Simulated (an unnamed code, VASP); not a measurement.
# ReS2: VASP beside the unnamed code, part 2 of 2

Wanted: the spread between two codes on one cell, functional and k mesh. The cell is taken from a series of runs on this material, whose earlier steps may have relaxed, scaled, displaced or heated it; both programs get it as it stands.

VASP 6.6.1 and the unnamed code.

So far: Starting point; VASP: dielectric response, PBEsol.

## Step 2: VASP: dielectric response, PBEsol (continued)

Level of this step: PBEsol, no spin polarisation; plane waves and PAW (Re, S) (VASP).

Numbers of over 12 decimals in the logs are rounded to 6 here.

Parts of OUTCAR (step 2):

```text
ion  position               nearest neighbor table
   1  0.238  0.961  0.751-  20 2.35  21 2.35  17 2.38  23 2.42  13 2.45  14 2.48   3 2.71   5 2.80
                             4 2.81
   2  0.740  0.464  0.251-  12 2.35  11 2.35  22 2.38  16 2.42  24 2.45  15 2.47   6 2.71   8 2.80
                             7 2.81
   3  0.260  0.536  0.749-  21 2.35  20 2.35  18 2.38   9 2.42  14 2.45  13 2.47   1 2.71   4 2.80
                             5 2.81
   4  0.812  0.934  0.754-   9 2.31  21 2.35  17 2.37  23 2.42  13 2.46  18 2.53   3 2.80   1 2.81
                             5 2.91
   5  0.687  0.563  0.747-  23 2.31  20 2.35  18 2.37   9 2.42  14 2.46  17 2.53   1 2.80   3 2.81
                             4 2.91
   6  0.762  0.039  0.249-  11 2.35  12 2.35  19 2.38  10 2.42  15 2.45  24 2.48   2 2.71   7 2.80
                             8 2.81
   7  0.313  0.437  0.253-  10 2.31  11 2.35  22 2.37  16 2.42  24 2.46  19 2.53   6 2.80   2 2.81
                             8 2.91
   8  0.188  0.066  0.246-  16 2.31  12 2.35  19 2.37  10 2.42  15 2.46  22 2.53   2 2.80   6 2.81
                             7 2.91
   9  0.899  0.717  0.629-   4 2.31   5 2.42   3 2.42
  10  0.401  0.220  0.128-   7 2.31   8 2.42   6 2.42
  11  0.641  0.232  0.385-   6 2.35   7 2.35   2 2.35
  12  0.861  0.271  0.114-   2 2.35   8 2.35   6 2.35
  13  0.407  0.207  0.658-   1 2.45   4 2.46   3 2.47
  14  0.091  0.290  0.843-   3 2.45   5 2.46   1 2.48
  15  0.593  0.793  0.342-   6 2.45   8 2.46   2 2.47
  16  0.101  0.283  0.371-   8 2.31   7 2.42   2 2.42
  17  0.868  0.244  0.645-   4 2.37   1 2.38   5 2.53
  18  0.630  0.253  0.856-   5 2.37   3 2.38   4 2.53
  19  0.132  0.756  0.355-   8 2.37   6 2.38   7 2.53
  20  0.359  0.768  0.615-   1 2.35   5 2.35   3 2.35
  21  0.139  0.729  0.886-   3 2.35   4 2.35   1 2.35
  22  0.370  0.747  0.144-   7 2.37   2 2.38   8 2.53
  23  0.599  0.780  0.872-   5 2.31   4 2.42   1 2.42
  24  0.909  0.710  0.157-   2 2.45   7 2.46   6 2.48

  LATTYP: Found a triclinic cell.
 ALAT       =     6.5033012330
 B/A-ratio  =     0.9840392979
 C/A-ratio  =     2.0400771741
 COS(alpha) =     0.0098401912
 COS(beta)  =     0.2271123023
 COS(gamma) =     0.4832378589

 Subroutine GETGRP returns: Found  2 space group operations
 (whereof  2 operations were pure point group operations)

The static configuration has the point symmetry S_2 .

 Found     20 irreducible k-points:

   k-points           NKPTS =     20   k-points in BZ     NKDIM =     20   number of bands    NBANDS=    100

   dimension x,y,z NGX =    48 NGY =   48 NGZ =  100
   dimension x,y,z NGXF=    96 NGYF=   96 NGZF=  200

   ENCUT  =  520.0 eV  38.22 Ry    6.18 a.u.  11.90 12.09 24.67*2*pi/ulx,y,z

   NELECT =     152.0000    total number of electrons

 k-points in reciprocal lattice and weights: Automatic mesh
   0.00000000  0.00000000  0.00000000       0.031
   0.25000000  0.00000000  0.00000000       0.062
   0.50000000  0.00000000  0.00000000       0.031
   0.00000000  0.25000000  0.00000000       0.062
   0.25000000  0.25000000 -0.00000000       0.062
   0.50000000  0.25000000 -0.00000000       0.062
  -0.25000000  0.25000000  0.00000000       0.062
   0.00000000  0.50000000  0.00000000       0.031
   0.25000000  0.50000000 -0.00000000       0.062
[...]
0.25000000  0.50000000  0.50000000       0.062
   0.50000000  0.50000000  0.50000000       0.031

 average (electrostatic) potential at core
       1 -42.5324       2 -42.5324       3 -42.5324       4 -42.5329       5 -42.5331
       6 -42.5324       7 -42.5331       8 -42.5329       9 -87.1899      10 -87.1907
      11 -87.2972      12 -87.2980      13 -86.5493      14 -86.5502      15 -86.5493
      16 -87.1899      17 -86.9001      18 -86.9007      19 -86.9001      20 -87.2972
      21 -87.2980      22 -86.9007      23 -87.1907      24 -86.5502

  Total       -9.6341478     -8.4987379     -3.7926207     -0.2783556     -0.2159565      0.1598283
  in kB      -33.0152420    -29.1243080    -12.9969245     -0.9538963     -0.7400609      0.5477153
  external PRESSURE =     -25.0454915 kB  Pullay stress =       0.0000000 kB

  energy-cutoff  :      520.00
  volume of cell :      467.53
      direct lattice vectors                 reciprocal lattice vectors
     6.399503979  0.000000000  0.000000000     0.156262111 -0.086250951  0.021060036
     3.142641364  5.693569371  0.000000000     0.000000000  0.175636746 -0.046123019
     0.130552142  3.369619167 12.831530873     0.000000000  0.000000000  0.077933024

 POSITION                                       TOTAL-FORCE (eV/Angst)
 -----------------------------------------------------------------------------------
      4.64116      8.00406      9.64075         0.034808      0.028187      0.018105
      6.22449      3.48715      3.21570         0.031863      0.023153      0.036805
      3.44820      5.57604      9.61583        -0.031863     -0.023153     -0.036805
      8.22961      7.86032      9.67605        -0.054585     -0.001400      0.059346
      6.25929      5.71978      9.58048         0.059375      0.005095     -0.076791
      5.03154      1.05913      3.19078        -0.034808     -0.028187     -0.018105
      3.41341      3.34341      3.25105        -0.059375     -0.005095      0.076791
      1.44309      1.20287      3.15548         0.054585      0.001400     -0.059346
      8.08647      6.19975      8.07044         0.025257     -0.091225      0.092085
      3.26990      1.68250      1.64627         0.028719     -0.093352      0.082092
      4.87889      2.61740      4.94068         0.038644     -0.039156     -0.060348
      6.37681      1.92858      1.46653        -0.035918      0.039683      0.046328
      3.34382      3.39874      8.44368         0.020525     -0.013907      0.243380
      1.60289      4.48791     10.81275        -0.019332      0.013103     -0.242892
      6.32888      5.66445      4.38785        -0.020525      0.013907     -0.243380
      1.58623      2.86344      4.76109        -0.025257      0.091225     -0.092085
      6.40529      3.56131      8.27816        -0.030028      0.104545      0.185005
      4.94090      4.32559     10.97799         0.032687     -0.110163     -0.177998
      3.26741      5.50188      4.55337         0.030028     -0.104545     -0.185005
      4.79380      6.44578      7.89085        -0.038644      0.039156      0.060348
      3.29589      7.13461     11.36500         0.035918     -0.039683     -0.046328
      4.73180      4.73760      1.85355        -0.032687      0.110163      0.177998
      6.40280      7.38068     11.18526        -0.028719      0.093352     -0.082092
      8.06981      4.57528      2.01878         0.019332     -0.013103      0.242892
 -----------------------------------------------------------------------------------
    total drift:                                0.000000      0.000000      0.000000

 MACROSCOPIC STATIC DIELECTRIC TENSOR (including local field effects in DFT)
 ------------------------------------------------------
          14.103365    -0.255736    -0.079140
          -0.255642    13.411963    -0.178551
          -0.079082    -0.178515     4.872539
 ------------------------------------------------------

 PIEZOELECTRIC TENSOR (including local field effects)  for field in x, y, z        (C/m^2)
          XX          YY          ZZ          XY          YZ          ZX
  --------------------------------------------------------------------------------
  x     0.00000     0.00000     0.00000     0.00000     0.00000     0.00000
  y     0.00000     0.00000     0.00000     0.00000     0.00000     0.00000
  z     0.00000     0.00000     0.00000     0.00000     0.00000     0.00000

 BORN EFFECTIVE CHARGES (including local field effects) (in |e|, cummulative output)
 ---------------------------------------------------------------------------------
 ion    1
    1    -0.50507     0.38452    -0.07247
    2     0.36638     0.36734    -0.40692
    3    -0.07066    -0.11601    -0.35695
 ion    2
    1    -0.50431     0.38377    -0.07158
    2     0.36380     0.36572    -0.40910
    3    -0.07037    -0.11801    -0.35351
 ion    3
    1    -0.50431     0.38377    -0.07158
    2     0.36380     0.36572    -0.40910
    3    -0.07037    -0.11801    -0.35351
 ion    4
    1    -1.31215    -0.58027     0.06925
    2    -0.59254    -0.52290    -0.10304
    3     0.14511     0.03818    -0.33737
 ion    5
    1    -1.30898    -0.58006     0.07143
    2    -0.59024    -0.52218    -0.10874
    3     0.14432     0.03756    -0.33540
 ion    6
    1    -0.50507     0.38452    -0.07247
    2     0.36638     0.36734    -0.40692
    3    -0.07066    -0.11601    -0.35695
 ion    7
    1    -1.30898    -0.58006     0.07143
    2    -0.59024    -0.52218    -0.10874
    3     0.14432     0.03756    -0.33540
 ion    8
    1    -1.31215    -0.58027     0.06925
    2    -0.59254    -0.52290    -0.10304
    3     0.14511     0.03818    -0.33737
 ion    9
    1     0.83511    -0.09809    -0.00441
    2     0.15287     0.38246    -0.28798
    3    -0.03895    -0.03366     0.25030
 ion   10
    1     0.83625    -0.09765    -0.00541
    2     0.15240     0.38365    -0.28702
    3    -0.03863    -0.03286     0.25097
 ion   11
    1     0.34308     0.05572     0.00766
    2     0.02559     0.45978     0.03565
    3    -0.00450     0.05110     0.33628
 ion   12
    1     0.34585     0.05396     0.00760
    2     0.02539     0.46097     0.03751
    3    -0.00443     0.05251     0.33768
 ion   13
    1     0.03534    -0.33595    -0.02828
    2     0.04230    -0.48235     0.32655
    3    -0.00847     0.06244     0.00763
 ion   14
    1     0.03368    -0.33450    -0.02821
[...]
2     0.04364    -0.48346     0.32707
    3    -0.00933     0.06178     0.00574
```

This run has no spin polarisation, so a moment on Re, if there is one, isn't seen. The data set Re keeps the semicore shell frozen, which is cheaper and a little less accurate.

## Step 3: unnamed code: dielectric response, PBEsol

The unnamed code runs on its default PAW (the set named soft_2) files.

The same cell, functional and mesh now go to the unnamed code, which takes its cutoff from its data sets.

Input file input.yaml:

```yaml
crystal:
  lattice:
    - [6.3995039791, 0.0, 0.0]
    - [3.1426413637, 5.6935693714, 0.0]
    - [0.1305521424, 3.3696191671, 12.8315308731]
  atoms:
    - { symbol: Re, position: [0.23791434, 0.96114634, 0.7513326] }
    - { symbol: Re, position: [0.7396055, 0.46415308, 0.25060946] }
    - { symbol: Re, position: [0.2603945, 0.53584692, 0.74939054] }
    - { symbol: Re, position: [0.81179443, 0.93427174, 0.75408355] }
    - { symbol: Re, position: [0.68651911, 0.56272253, 0.74663582] }
    - { symbol: Re, position: [0.76208566, 0.03885366, 0.2486674] }
    - { symbol: Re, position: [0.31348089, 0.43727747, 0.25336418] }
    - { symbol: Re, position: [0.18820557, 0.06572826, 0.24591645] }
    - { symbol: S, position: [0.8988384, 0.7166699, 0.62895414] }
    - { symbol: S, position: [0.40051432, 0.21957866, 0.12829888] }
    - { symbol: S, position: [0.6406834, 0.23183327, 0.38504228] }
    - { symbol: S, position: [0.86099678, 0.27108808, 0.11429109] }
    - { symbol: S, position: [0.40719242, 0.20749476, 0.65804174] }
    - { symbol: S, position: [0.09110093, 0.28952582, 0.84267006] }
    - { symbol: S, position: [0.59280758, 0.79250524, 0.34195826] }
    - { symbol: S, position: [0.1011616, 0.2833301, 0.37104586] }
    - { symbol: S, position: [0.86807674, 0.24368232, 0.64514213] }
    - { symbol: S, position: [0.63018619, 0.2533939, 0.85554758] }
    - { symbol: S, position: [0.13192326, 0.75631768, 0.35485787] }
    - { symbol: S, position: [0.3593166, 0.76816673, 0.61495772] }
    - { symbol: S, position: [0.13900322, 0.72891192, 0.88570891] }
    - { symbol: S, position: [0.36981381, 0.7466061, 0.14445242] }
    - { symbol: S, position: [0.59948568, 0.78042134, 0.87170112] }
    - { symbol: S, position: [0.90889907, 0.71047418, 0.15732994] }
kpoints:
  mp_grid: { grid: [4, 4, 2] }
scf:
  occupations: { method: fixed }
hamiltonian:
  xc: pbesol
  pseudopotentials: { kind: paw }
dielectric: {}
```

Run with:

```console
dft run input.yaml --threads 8 --pin off --max-ram 16384MiB --backend cpu --events-out ev --progress --plain --runs-dir out
```

Output:

```text
Engine: dft, aarch64-unknown-linux-gnu
Pseudopotentials: kind: paw
Pseudopotential: Re, paw, valence charge 15, recommended cutoff 420 eV (normal), Re.paw
Pseudopotential: S, paw, valence charge 6, recommended cutoff 420 eV (normal), S.paw
Functional definition: PBEsol
  exchange = pbesol_x
  correlation = pbesol_c
Crystal: 24 atoms, lattice volume = 467.530 Å³
Basis set: ecut = 420 eV, 9145 PW (Γ), exchange–correlation on 90×90×180 points (8 copies of the dense FFT grid, shifted against one another)
Bands: 132, of which v1, the nominal top of the filled ones, is band 108 counted from 1 (107 counted from 0)
Symmetry: 2 space group operations
k-points: 20 of 32 (irreducible under 1 space group operation, time reversal used)
Non-local potential: Re, projectors of the file, l = 0: 3, l = 1: 2, l = 2: 2, l = 3: 1
Non-local potential: S, projectors of the file, l = 0: 2, l = 1: 2, l = 2: 2
PAW form: soft (Blöchl's): semilocal exchange-correlation on the pseudo side does not see the compensation charge
PAW frozen core: Re, regenerated for the run's functional, and the local potential with it (the file was generated under x = pbe(κ = 0.804, μ = 0.219515), c = pbe(β = 0.066725))
PAW frozen core: S, regenerated for the run's functional, and the local potential with it (the file was generated under x = pbe(κ = 0.804, μ = 0.219515), c = pbe(β = 0.066725))
PAW one-centre angular grid: Re, 590 points (default); XC on 64 Gauss nodes
PAW one-centre angular grid: S, 110 points (default); XC on 64 Gauss nodes
Initial density: superposition of atomic densities (neutral atoms: chi_scale 0, normalization atom), corrected by the library's trained network
Initial wavefunctions: pseudopotential atomic-orbital guess
Functional: x = pbesol(κ = 0.804, μ = 0.123457), c = pbesol(β = 0.046)
SCF iter   1: F=—  HF=-100071.654497 eV  |F-HF|=—  |Δ(HF+E_count)|=         —  Δρ=7.70e-3  dr2=2.83e-1  ethr=1.77e-3  ⟨swp⟩=6.0  Hψ=10021  notcnv=0  defer=410
preconditioner: auto → Resta (q_TF=auto, 2.399 Å⁻¹)  ε∞=7.9  [insulator: Δε(μ)=1.260 eV  Ē_g=8.031 eV  n_scr=112 (ndim 8)  ℏωp=21.2 eV  f_vac=0.080  ε∞_Penn≈7.9]
SCF iter   2: F=—  HF=-100071.631745 eV  |F-HF|=—  |Δ(HF+E_count)|=   2.28e-2  Δρ=3.84e-3  dr2=3.73e-2  ethr=1.31e-4  ⟨swp⟩=2.9  Hψ=4173  notcnv=0  defer=440
SCF iter   3: F=—  HF=-100071.634390 eV  |F-HF|=—  |Δ(HF+E_count)|=   2.64e-3  Δρ=2.05e-3  dr2=1.14e-2  ethr=1.73e-5  ⟨swp⟩=2.6  Hψ=3416  notcnv=0  defer=440
SCF iter   4: F=—  HF=-100071.636829 eV  |F-HF|=—  |Δ(HF+E_count)|=   2.44e-3  Δρ=8.77e-4  dr2=8.30e-3  ethr=5.28e-6  ⟨swp⟩=2.4  Hψ=3536  notcnv=0  defer=440
SCF iter   5: F=—  HF=-100071.635990 eV  |F-HF|=—  |Δ(HF+E_count)|=   8.39e-4  Δρ=1.99e-4  dr2=1.65e-4  ethr=3.84e-6  ⟨swp⟩=2.0  Hψ=3348  notcnv=0  defer=440
SCF iter   6: F=—  HF=-100071.636036 eV  |F-HF|=—  |Δ(HF+E_count)|=   4.61e-5  Δρ=3.68e-5  dr2=9.05e-6  ethr=7.63e-8  ⟨swp⟩=2.0  Hψ=3589  notcnv=0  defer=359
SCF iter   7: F=—  HF=-100071.635678 eV  |F-HF|=—  |Δ(HF+E_count)|=   3.57e-4  Δρ=1.43e-5  dr2=2.03e-6  ethr=4.19e-9  ⟨swp⟩=2.0  Hψ=4144  notcnv=0  defer=356
SCF iter   8: F=—  HF=-100071.635679 eV  |F-HF|=—  |Δ(HF+E_count)|=   1.08e-6  Δρ=1.44e-5  dr2=2.45e-6  ethr=9.41e-10  ⟨swp⟩=2.0  Hψ=3487  notcnv=0  defer=356
SCF iter   9: F=—  HF=-100071.635679 eV  |F-HF|=—  |Δ(HF+E_count)|=   1.48e-7  Δρ=5.91e-6  dr2=3.81e-7  ethr=9.41e-10  ⟨swp⟩=2.0  Hψ=3436  notcnv=0  defer=356
SCF iter  10: F=—  HF=-100071.635679 eV  |F-HF|=—  |Δ(HF+E_count)|=   5.59e-8  Δρ=1.92e-6  dr2=4.29e-8  ethr=1.76e-10  ⟨swp⟩=2.0  Hψ=3340  notcnv=0  defer=356
SCF iter  11: F=—  HF=-100071.635679 eV  |F-HF|=—  |Δ(HF+E_count)|=   3.68e-8  Δρ=1.07e-6  dr2=1.86e-8  ethr=1.99e-11  ⟨swp⟩=2.0  Hψ=3526  notcnv=0  defer=356
SCF iter  12: F=—  HF=-100071.635679 eV  |F-HF|=—  |Δ(HF+E_count)|=   3.59e-9  Δρ=5.64e-7  dr2=3.37e-9  ethr=8.59e-12  ⟨swp⟩=2.0  Hψ=3461  notcnv=0  defer=356
SCF iter  13: F=—  HF=-100071.635679 eV  |F-HF|=—  |Δ(HF+E_count)|=  6.26e-10  Δρ=3.92e-7  dr2=1.73e-9  ethr=1.56e-12  ⟨swp⟩=2.0  Hψ=3480  notcnv=0  defer=356
SCF iter  14: F=—  HF=-100071.635679 eV  |F-HF|=—  |Δ(HF+E_count)|=  4.37e-11  Δρ=1.61e-7  dr2=2.88e-10  ethr=1.00e-12  ⟨swp⟩=2.0  Hψ=2676  notcnv=0  defer=356
SCF iter  15: F=—  HF=-100071.635679 eV  |F-HF|=—  |Δ(HF+E_count)|=  1.60e-10  Δρ=2.00e-7  dr2=4.67e-10  ethr=1.00e-12  ⟨swp⟩=11.0  Hψ=9870  notcnv=0
SCF iter  16: F=-100071.635679 eV  HF=-100071.635679 eV  |F-HF|=1.46e-11  |Δ(HF+E_count)|=  7.28e-11  Δρ=3.00e-8  dr2=7.64e-12  ethr=1.00e-12  ⟨swp⟩=1.2  Hψ=5016  notcnv=0
SCF 1 converged in 16 iterations: F = -100071.635679 eV  dr2 = 7.64e-12
  greatest PAW one-centre occupation: 0.999 electrons in one spin orbital (limit 2), on the Re atom at site 5 (counted from 0), in its partial waves of l = 0
[...]
E_vpaw       = -1240.949561  (= ΣTr[D̂ρ^β])
  E_aug_tail   = -0.000558  (compensation charges beyond the density's cutoff)
  E_ewald      = -12340.453380
  E_core_change = 2.857281  (= ΣΔE_core)
  E_smearing   = -0.000000  (= −TS)
  E_closure    = 0.000000  (closes the sum)
  Σ components = -100071.635679   (vs F -100071.635679, Δ=0.00e0)
--- Band table (eV; the first three rows and the last of 20) ---
  k-point 0: bands = [... 104 lower, 9.0770, 9.1688, 9.2566, 9.4440, 10.7156, 10.8710, 11.3994, 11.4231, ... 20 higher]
  k-point 1: bands = [... 104 lower, 9.1032, 9.1085, 9.3795, 9.3827, 10.7899, 10.7918, 11.4098, 11.4113, ... 20 higher]
  k-point 2: bands = [... 104 lower, 9.1867, 9.1972, 9.2494, 9.3731, 10.9533, 11.0108, 11.3720, 11.3748, ... 20 higher]
  k-point 19: bands = [... 104 lower, 8.9634, 8.9650, 9.0638, 9.0649, 11.0631, 11.0647, 11.2125, 11.2131, ... 20 higher]
--- Dielectric response (ions clamped): 3 representative field directions + reference, inside a basis on a mesh of 144 k-points (Σ response iterations 21) ---
  ε∞ (high-frequency dielectric tensor):
       14.186424    -0.201216    -0.085645
       -0.201216    13.419166    -0.183237
       -0.085645    -0.183237     4.877785
  Born effective charges Z* (e; rows j = field, columns β = displacement):
    site 0:
        -0.48695    0.39295   -0.07852
         0.35568    0.37427   -0.40821
        -0.06840   -0.11663   -0.36746
    site 1:
        -0.48784    0.39335   -0.07677
         0.35523    0.37332   -0.40913
        -0.06783   -0.11774   -0.36369
    site 2:
        -0.48784    0.39335   -0.07677
         0.35523    0.37332   -0.40913
        -0.06783   -0.11774   -0.36369
    site 3:
        -1.32666   -0.59164    0.05624
        -0.59395   -0.50207   -0.10441
         0.14875    0.03711   -0.35123
    site 4:
        -1.32234   -0.59211    0.05970
        -0.59080   -0.50033   -0.10812
         0.14676    0.03735   -0.34945
    site 5:
        -0.48695    0.39295   -0.07852
         0.35568    0.37427   -0.40821
        -0.06840   -0.11663   -0.36746
    site 6:
        -1.32234   -0.59211    0.05970
        -0.59080   -0.50033   -0.10812
         0.14676    0.03735   -0.34945
    site 7:
[...]
site 8:
[...]
site 9:
[...]
site 10:
[...]
site 11:
[...]
site 12:
[...]
site 13:
[...]
site 14:
[...]
site 15:
[...]
site 16:
[...]
site 17:
[...]
site 18:
[...]
site 19:
[...]
site 20:
[...]
site 21:
[...]
0.01269   -0.20817    0.42696
        -0.02461   -0.00579    0.09932
    site 22:
         0.84582   -0.08610    0.00486
         0.15316    0.36132   -0.26654
        -0.04041   -0.02747    0.26037
    site 23:
         0.03242   -0.32903   -0.02510
         0.04578   -0.47892    0.31058
        -0.01066    0.06221    0.00611
  Z* charge neutrality: 9.719e-2 e pre-enforcement
  solved inside a basis spanned on kpoints, on 6×6×4 k-points, which do not settle them: ε∞ is read to err by 2.4e-1, Z* by 1.1e-1 e (field_mesh: kpoints solves on kpoints); Z* is corrected for what the basis lacks
```

Elapsed: 7.9 min, on 8 threads of Arm Neoverse V1, shared host; peak memory 7 GiB.

## Step 4: Side by side

Known differences besides the potentials themselves: fixed occupations in the unnamed code, narrow Gaussian smearing in VASP; the data sets hold 216 valence electrons in the unnamed code (on its default PAW (the set named soft_2) files) and 152 in VASP; the cutoff is 420 eV in the unnamed code and 520 eV in VASP; the unnamed code makes its cores anew for this functional, VASP keeps those of its PBE data sets. Total energies have different zeros and are not compared.

Both answers:

| quantity | unnamed code | VASP | difference |
| --- | --- | --- | --- |
| ε∞ xx | 14.19 | 14.10 | +0.59 % |
| ε∞ yy | 13.42 | 13.41 | +0.05 % |
| ε∞ zz | 4.88 | 4.87 | +0.11 % |

## Step 5: Results

```
difference in ε∞ xx (dielectric response, PBEsol) : 0.59 %
```

In words: The difference in ε∞ xx is 0.59 % (dielectric response, PBEsol), within the 5 % picked in this series as the mark of a large difference. The data sets hold unlike numbers of valence electrons (216 in the unnamed code and 152 in VASP), so part of the differences may come from the potentials. Such differences can come from data sets, numerical settings and the points named under the comparisons, not from the functional's error against experiment.

[Lines on the potential files, build, host, timing and source positions are cut from VASP's logs without a mark.]

[Logs are printed without paths, hosts, clocks, repeated set-up lines and the standing remarks that a program may print on its own settings, such as how far it seeks lower states.]

[Hosts, paths, dates, database ids (printed as entryN), source tags and the programs' standing remarks are cut or masked in the printed files.]

[VASP runs that did not converge can be left out without a line of their own.]
